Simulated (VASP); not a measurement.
# KBr (Fm-3m) in VASP: a series of runs

The runs below take KBr through single point, relaxation of cell and atoms, with HSE06.

All numbers are computed with VASP 6.6.1; they aren't measurements. Logs are shortened: lines on timing, memory, paths and dates and some standing lists are left out, and cuts for length are marked.

### 1 The cell of the first run

It takes space group Fm-3m (No. 225, cubic). The conventional cell has a = 6.666 Å, b = 6.666 Å, c = 6.666 Å, α = 90.00°, β = 90.00°, γ = 90.00°. Within 4.4 Å of K (site symmetry m-3m) lie 6 Br at 3.33 Å. Br (site symmetry m-3m) has 6 K at 3.33 Å within 4.4 Å.

### 2 Single point, HSE06

POSCAR reads:

```
KBr
1.0
    0.0000000000      3.3329316691      3.3329316691
    3.3329316691      0.0000000000      3.3329316691
    3.3329316691      3.3329316691      0.0000000000
K Br
1 1
Direct
    0.0000000000      0.0000000000      0.0000000000
    0.5000000000      0.5000000000      0.5000000000
```

INCAR.step1 reads:

```
SYSTEM = KBr
PREC = Accurate
ENCUT = 520
EDIFF = 1E-5
ISMEAR = 0
SIGMA = 0.01
LREAL = .False.
LASPH = .True.
NELM = 80
ALGO = Normal
ISIF = 2
LWAVE = .True.
GGA = PE
NBANDS = 15
```

INCAR.step2 reads:

```
SYSTEM = KBr
PREC = Accurate
ENCUT = 520
EDIFF = 1E-7
ISMEAR = 0
SIGMA = 0.01
LREAL = .False.
LASPH = .True.
NELM = 80
ALGO = Normal
ISIF = 2
LWAVE = .False.
LCHARG = .True.
GGA = PE
LHFCALC = .True.
HFSCREEN = 0.2079
PRECFOCK = Normal
LELF = .True.
LVHAR = .True.
ISTART = 1
NBANDS = 15
```

KPOINTS reads:

```
Automatic mesh
0
Gamma
  4 4 4
  0 0 0
```

Potentials or basis: VASP PAW PBE potentials, release 64 (K_sv, Br).

Started as:

```console
cat potpaw_PBE.64/K_sv/POTCAR potpaw_PBE.64/Br/POTCAR > POTCAR
cp INCAR.step1 INCAR
mpirun -np 1 vasp_std > vasp.out
cp INCAR.step2 INCAR
mpirun -np 1 vasp_std > vasp.out
```

OUTCAR:

```text
SYSTEM = KBr
   PREC = Accurate
   ENCUT = 520
   EDIFF = 1E-7
   ISMEAR = 0
   LREAL = .False.
   LASPH = .True.
   NELM = 80
   ISIF = 2
   GGA = PE
   LHFCALC = .True.
   HFSCREEN = 0.2079
   PRECFOCK = Normal
   ISTART = 1

 ion  position               nearest neighbor table
   1  0.000  0.000  0.000-
   2  0.500  0.500  0.500-

  LATTYP: Found a face centered cubic cell.
 ALAT       =     6.6658633382

  Lattice vectors:

 A1 = (   0.0000000000,   3.3329316691,   3.3329316691)
 A2 = (   3.3329316691,   0.0000000000,   3.3329316691)
 A3 = (   3.3329316691,   3.3329316691,   0.0000000000)

Analysis of symmetry for initial positions (statically):
=====================================================================
 Subroutine PRICEL returns:
 Original cell was already a primitive cell.

 Routine SETGRP: Setting up the symmetry group for a
 face centered cubic supercell.

 Subroutine GETGRP returns: Found 48 space group operations
 (whereof 48 operations were pure point group operations)
 out of a pool of 48 trial point group operations.

The static configuration has the point symmetry O_h .

Analysis of symmetry for dynamics (positions and initial velocities):
=====================================================================
 Subroutine PRICEL returns:
 Original cell was already a primitive cell.

 Routine SETGRP: Setting up the symmetry group for a
 face centered cubic supercell.

 Subroutine GETGRP returns: Found 48 space group operations
 (whereof 48 operations were pure point group operations)
 out of a pool of 48 trial point group operations.

The dynamic configuration has the point symmetry O_h .

 Subroutine INISYM returns: Found 48 space group operations
 (whereof 48 operations are pure point group operations),
 and found     1 'primitive' translations

----------------------------------------------------------------------------------------

                                     Primitive cell

  volume of cell :      74.0473

  direct lattice vectors                    reciprocal lattice vectors
     0.000000000  3.332931669  3.332931669    -0.150018077  0.150018077  0.150018077
     3.332931669  0.000000000  3.332931669     0.150018077 -0.150018077  0.150018077
     3.332931669  3.332931669  0.000000000     0.150018077  0.150018077 -0.150018077

  length of vectors
     4.713477169  4.713477169  4.713477169     0.259838932  0.259838932  0.259838932

  position of ions in fractional coordinates (direct lattice)
     0.000000000  0.000000000  0.000000000
     0.500000000  0.500000000  0.500000000

  ion indices of the primitive-cell ions
   primitive index   ion index
                 1           1
                 2           2

----------------------------------------------------------------------------------------

 KPOINTS: Automatic mesh

Automatic generation of k-mesh.
 Grid dimensions read from file:
 generate k-points for:    4    4    4

 Generating k-lattice:

  Cartesian coordinates                     Fractional coordinates (reciprocal lattice)
    -0.037504519  0.037504519  0.037504519     0.250000000  0.000000000  0.000000000
     0.037504519 -0.037504519  0.037504519     0.000000000  0.250000000  0.000000000
     0.037504519  0.037504519 -0.037504519     0.000000000  0.000000000  0.250000000

  Length of vectors
     0.064959733  0.064959733  0.064959733

  Shift w.r.t. Gamma in fractional coordinates (k-lattice)
     0.000000000  0.000000000  0.000000000

 Subroutine IBZKPT returns following result:
 ===========================================

 Found      8 irreducible k-points:

 Following reciprocal coordinates:
            Coordinates               Weight
  0.000000  0.000000  0.000000      1.000000
  0.250000  0.000000  0.000000      8.000000
  0.500000  0.000000  0.000000      4.000000
  0.250000  0.250000  0.000000      6.000000
  0.500000  0.250000  0.000000     24.000000
 -0.250000  0.250000  0.000000     12.000000
  0.500000  0.500000  0.000000      3.000000
 -0.250000  0.500000  0.250000      6.000000
   k-points           NKPTS =      8   k-points in BZ     NKDIM =     64   number of bands    NBANDS=     15
   number of dos      NEDOS =    301   number of ions     NIONS =      2
   total plane-waves  NPLWV =  46656
   dimension x,y,z NGX =    36 NGY =   36 NGZ =   36
   dimension x,y,z NGXF=    72 NGYF=   72 NGZF=   72
   ions per type =               1   1
   NGX,Y,Z   is equivalent  to a cutoff of  12.70, 12.70, 12.70 a.u.
   NGXF,Y,Z  is equivalent  to a cutoff of  25.39, 25.39, 25.39 a.u.
 SYSTEM =  KBr
   PREC   = accura    normal or accurate (medium, high low for compatibility)
   ISTART =      1    job   : 0-new  1-cont  2-samecut
   ICHARG =      0    charge: 1-file 2-atom 10-const
   ISPIN  =      1    spin polarized calculation?
   LNONCOLLINEAR =      F non collinear calculations
   LSORBIT =      F    spin-orbit coupling
   LASPH  =      T    aspherical Exc in radial PAW
   ENCUT  =  520.0 eV  38.22 Ry    6.18 a.u.   8.76  8.76  8.76*2*pi/ulx,y,z
   NELM   =     80;   NELMIN=  2; NELMDL=  0     # of ELM steps
   EDIFF  = 0.1E-06   stopping-criterion for ELM
   LREAL  =      F    real-space projection
   EDIFFG = 0.1E-05   stopping-criterion for IOM
   NSW    =      0    number of steps for IOM
   IBRION =     -1    ionic relax: 0-MD 1-quasi-New 2-CG
   NFREE  =      0    steps in history (QN), initial steepest desc. (CG)
   ISIF   =      2    stress and relaxation
   ISYM   =      3    0-nonsym 1-usesym 2-fastsym
   POTIM  = 0.5000    time-step for ionic-motion
   TEBEG  =    0.0;   TEEND  =   0.0 temperature during run
   PSTRESS=    0.0 pullay stress
   NELECT =      16.0000    total number of electrons
   NUPDOWN=      -1.0000    fix difference up-down
   EMIN   =  10.00;   EMAX   =-10.00  energy-range for DOS
   EFERMI =   0.00;   METHOD = LEGACY
   ISMEAR =     0;   SIGMA  =   0.01  broadening in eV -4-tet -1-fermi 0-gaus
   EFERMI_NEDOS =   21; number of points for ismear=-14 and -15
   IALGO  =     38    algorithm
   IMIX   =      1    mixing-type and parameters
     AMIX     =   0.40;   BMIX     =  1.00
     AMIX_MAG =   1.60;   BMIX_MAG =  1.00
  volume/ion in A,a.u.               =      37.02       249.85
  Fermi-wavevector in a.u.,A,eV,Ry     =   0.982378  1.856424 13.130515  0.965066
  Thomas-Fermi vector in A             =   2.113455
   LORBIT       =      0    0 simple, 1 ext, 2 COOP (PROOUT), +10 PAW based schemes
   GGA     = PE    functional components
   LHFCALC =     T    Hartree Fock is set to
   PRECFOCK=normal    Normal, Fast or Accurate (Low or Medium for compatibility)
   ENCUT4O =  -1.0   cutoff for four orbital integrals eV
   NKREDX  =     1    reduce k-point grid by
   NKREDY  =     1    reduce k-point grid by
   NKREDZ  =     1    reduce k-point grid by
   AEXX    =    0.2500 exact exchange contribution
   HFSCREEN=    0.2079 screening length (either q_TF or 0.3 A-1)
   HFSCREENC=   0.2079 screening length for correlation (either q_TF or 0.3 A-1)
   ENCUTFOCK=  -1.0 apply spherical cutoff to Coloumb kernel
   IVDW    =     0    specifies the selected vdW correction
   LEPSILON=     F    determine dielectric tensor
   LRPA    =     F    only Hartree local field effects (RPA)
 non-spin polarized calculation
 Gauss-broadening in eV      SIGMA  =   0.01
  energy-cutoff  :      520.00
  volume of cell :       74.05
 maximum number of plane-waves:      2012
  NGX = 28; NGY = 28; NGZ = 28

 number of electron      15.9999998 magnetization

 Free energy of the ion-electron system (eV)
  ---------------------------------------------------
  ext. energy  EPLUGINS =         0.00000000
  ---------------------------------------------------
  free energy    TOTEN  =        -7.17259251 eV

  energy without entropy =       -7.17259251  energy(sigma->0) =       -7.17259251

 E-fermi :  -2.6641     XC(G=0):  -6.0884

 val. band max:       -2.7257331146   @ k =   0.0000   0.0000   0.0000
 cond. band min:       2.7881839046   @ k =   0.0000   0.0000   0.0000
 fundamental gap:      5.5139170193
 Fermi energy:        -2.6641132091

 k-point     1 :       0.0000    0.0000    0.0000
  band No.  band energies     occupation
      1     -32.7586      2.00000
      2     -16.0110      2.00000
      3     -14.8801      2.00000
      4     -14.8801      2.00000
      5     -14.8801      2.00000
      6      -2.7257      2.00000
      7      -2.7257      2.00000
      8      -2.7257      2.00000
      9       2.7882      0.00000
     10       6.2292      0.00000
     11       6.2292      0.00000
     12       6.2292      0.00000
     13       7.1626      0.00000
     14       7.1626      0.00000
     15       9.9351      0.00000

 k-point     2 :       0.2500    0.0000    0.0000
  band No.  band energies     occupation
      1     -32.7562      2.00000
      2     -16.0991      2.00000
      3     -14.8818      2.00000
      4     -14.8818      2.00000
      5     -14.7516      2.00000
      6      -3.3784      2.00000
      7      -2.8903      2.00000
      8      -2.8903      2.00000
      9       4.0342      0.00000
     10       6.0161      0.00000
     11       6.9532      0.00000
     12       6.9532      0.00000
     13       7.9231      0.00000
     14       7.9231      0.00000
     15      10.9305      0.00000
[... 77 lines left out ...]
      3     -14.9622      2.00000
      4     -14.9129      2.00000
      5     -14.9129      2.00000
      6      -3.5584      2.00000
      7      -3.0213      2.00000
      8      -3.0213      2.00000
      9       4.3679      0.00000
     10       5.6476      0.00000
     11       7.8782      0.00000
     12       8.1953      0.00000
     13       8.4639      0.00000
     14       9.7155      0.00000
     15       9.7155      0.00000

 k-point     8 :      -0.2500    0.5000    0.2500
  band No.  band energies     occupation
      1     -32.7522      2.00000
      2     -15.9982      2.00000
      3     -14.9373      2.00000
      4     -14.9373      2.00000
      5     -14.7864      2.00000
      6      -3.3221      2.00000
      7      -3.3221      2.00000
      8      -3.2530      2.00000
      9       5.8844      0.00000
     10       5.8844      0.00000
     11       6.7461      0.00000
     12       7.6515      0.00000
     13       9.3168      0.00000
     14       9.7493      0.00000
     15       9.9116      0.00000

------------------------ aborting loop because EDIFF is reached ----------------------------------------

  FORCE on cell =-STRESS in cart. coord.  units (eV):
  Direction    XX          YY          ZZ          XY          YZ          ZX
  --------------------------------------------------------------------------------------
  -------------------------------------------------------------------------------------
  Total        0.0100485      0.0100485      0.0100485      0.0000000      0.0000000     -0.0000000
  in kB        0.2174208      0.2174208      0.2174208      0.0000000      0.0000000     -0.0000000
  external PRESSURE =       0.2174208 kB  Pullay stress =       0.0000000 kB

 VOLUME and BASIS-vectors are now :
 -----------------------------------------------------------------------------
  energy-cutoff  :      520.00
  volume of cell :       74.05
      direct lattice vectors                 reciprocal lattice vectors
     0.000000000  3.332931669  3.332931669    -0.150018077  0.150018077  0.150018077
     3.332931669  0.000000000  3.332931669     0.150018077 -0.150018077  0.150018077
     3.332931669  3.332931669  0.000000000     0.150018077  0.150018077 -0.150018077

 POSITION                                       TOTAL-FORCE (eV/Angst)
 -----------------------------------------------------------------------------------
      0.00000      0.00000      0.00000         0.000000     -0.000000     -0.000000
      3.33293      3.33293      3.33293        -0.000000      0.000000      0.000000
 -----------------------------------------------------------------------------------
    total drift:                                0.000000      0.000000      0.000000

  FREE ENERGIE OF THE ION-ELECTRON SYSTEM (eV)
  ---------------------------------------------------
  free  energy   TOTEN  =        -7.1725925090 eV

  energy  without entropy=       -7.1725925090  energy(sigma->0) =       -7.17259251
```

It took 7.7 min on 1 thread of Intel Xeon Platinum 8259CL at 2.50GHz (Skylake/Cascade Lake), shared host; peak memory 0.32 GiB.

Results:

```
Free energy            : -7.1726 eV
Pressure               : 0.0 GPa
Band gap on the k mesh : 5.51 eV
```

Levels at points of the mesh, in eV from the valence-band top:
```
           k point  band 4  band 5  band 6  band 7  band 8  band 9  band 10  band 11  band 12  band 13
(0.00, 0.00, 0.00)  -12.15  -12.15    0.00    0.00    0.00    5.51     8.95     8.95     8.95     9.89
(0.50, 0.00, 0.00)  -12.16  -11.91   -1.17   -0.32   -0.32    7.68     9.46    11.28    11.28    11.30
(0.50, 0.50, 0.00)  -12.19  -12.19   -0.83   -0.30   -0.30    7.09     8.37    10.60    10.92    11.19
```

Caveat: the PAW data sets were made with another functional, which shifts forces and pressure a little.

### 3 Relaxation of cell and atoms, HSE06

This run uses another cell than the first one, of 37.61 Å³/atom.

POSCAR reads:

```
KBr
1.0
    0.0000000000      3.3504479353      3.3504479353
    3.3504479353      0.0000000000      3.3504479353
    3.3504479353      3.3504479353      0.0000000000
K Br
1 1
Direct
    0.0000000000      0.0000000000      0.0000000000
    0.5000000000      0.5000000000      0.5000000000
```

INCAR.step1 reads:

```
SYSTEM = KBr
ALGO = Normal
EDIFF = 1E-5
ENCUT = 600
GGA = PE
ISMEAR = 0
LASPH = .True.
LCHARG = .False.
LREAL = .False.
LWAVE = .True.
NBANDS = 15
NELM = 100
PREC = Accurate
SIGMA = 0.01
```

INCAR.step2 reads:

```
SYSTEM = KBr
ALGO = Normal
EDIFF = 1E-6
EDIFFG = -0.001
ENCUT = 600
GGA = PE
HFSCREEN = 0.2079
IBRION = 2
ISIF = 3
ISMEAR = 0
ISTART = 1
LASPH = .True.
LCHARG = .False.
LHFCALC = .True.
LREAL = .False.
LWAVE = .False.
NELM = 100
NSW = 80
PREC = Accurate
PRECFOCK = Normal
SIGMA = 0.01
```

KPOINTS reads:

```
k-points
0
Gamma
  4 4 4
  0 0 0
```

Potentials or basis: VASP PAW PBE potentials, release 64 (K_sv, Br).

Started as:

```console
cat potpaw_PBE.64/K_sv/POTCAR potpaw_PBE.64/Br/POTCAR > POTCAR
cp INCAR.step1 INCAR
mpirun -np 1 vasp_std > vasp.out
cp INCAR.step2 INCAR
mpirun -np 1 vasp_std > vasp.out
```

Wall time 36 min (1 thread of Intel Xeon Platinum 8259CL at 2.50GHz (Skylake/Cascade Lake), shared host); peak memory 0.38 GiB.

The run converged. Its results:

| Property | Result |
| --- | --- |
| Free energy | -7.1733 eV |
| Relaxed volume | 37.10 Å³/atom |
| Relaxed cell | a = 4.717 Å, b = 4.717 Å, c = 4.717 Å, α = 60.00°, β = 60.00°, γ = 60.00° |
| Space group after relaxing (to 0.1 Å) | Fm-3m (No. 225) |
| Energy gained by relaxing | 0.3 meV/atom |
| Ionic steps | 4 |
| Pressure after relaxing | 0.0 GPa |
| Band gap on the k mesh | 5.51 eV |

The path:
| step | energy change (eV) | largest force (eV/Å) | pressure (GPa) | volume (Å³) |
| --- | --- | --- | --- | --- |
| 1 | 0.0000 | 0.0000 | -0.18 | 75.22 |
| 2 | -0.0004 | 0.0000 | -0.10 | 74.75 |
| 3 | -0.0006 | 0.0000 | -0.01 | 74.28 |
| 4 | -0.0006 | 0.0000 | 0.00 | 74.20 |

Final structure:
```
CELL_PARAMETERS angstrom
0.00000 3.33529 3.33529
3.33529 0.00000 3.33529
3.33529 3.33529 0.00000
ATOMIC_POSITIONS crystal
K 0.00000 0.00000 0.00000
Br 0.50000 0.50000 0.50000
```

Levels at points of the mesh, in eV from the valence-band top:
```csv
k point,band 5,band 6,band 7,band 8,band 9,band 10,band 11,band 12
"(0.00, 0.00, 0.00)",-12.16,0.00,0.00,0.00,5.51,8.95,8.95,8.95
"(0.50, 0.00, 0.00)",-11.92,-1.16,-0.32,-0.32,7.67,9.46,11.29,11.29
"(0.50, 0.50, 0.00)",-12.19,-0.83,-0.29,-0.29,7.10,8.37,10.59,10.92
```

Caveat: the PAW data sets were made with another functional, which shifts forces and pressure a little.
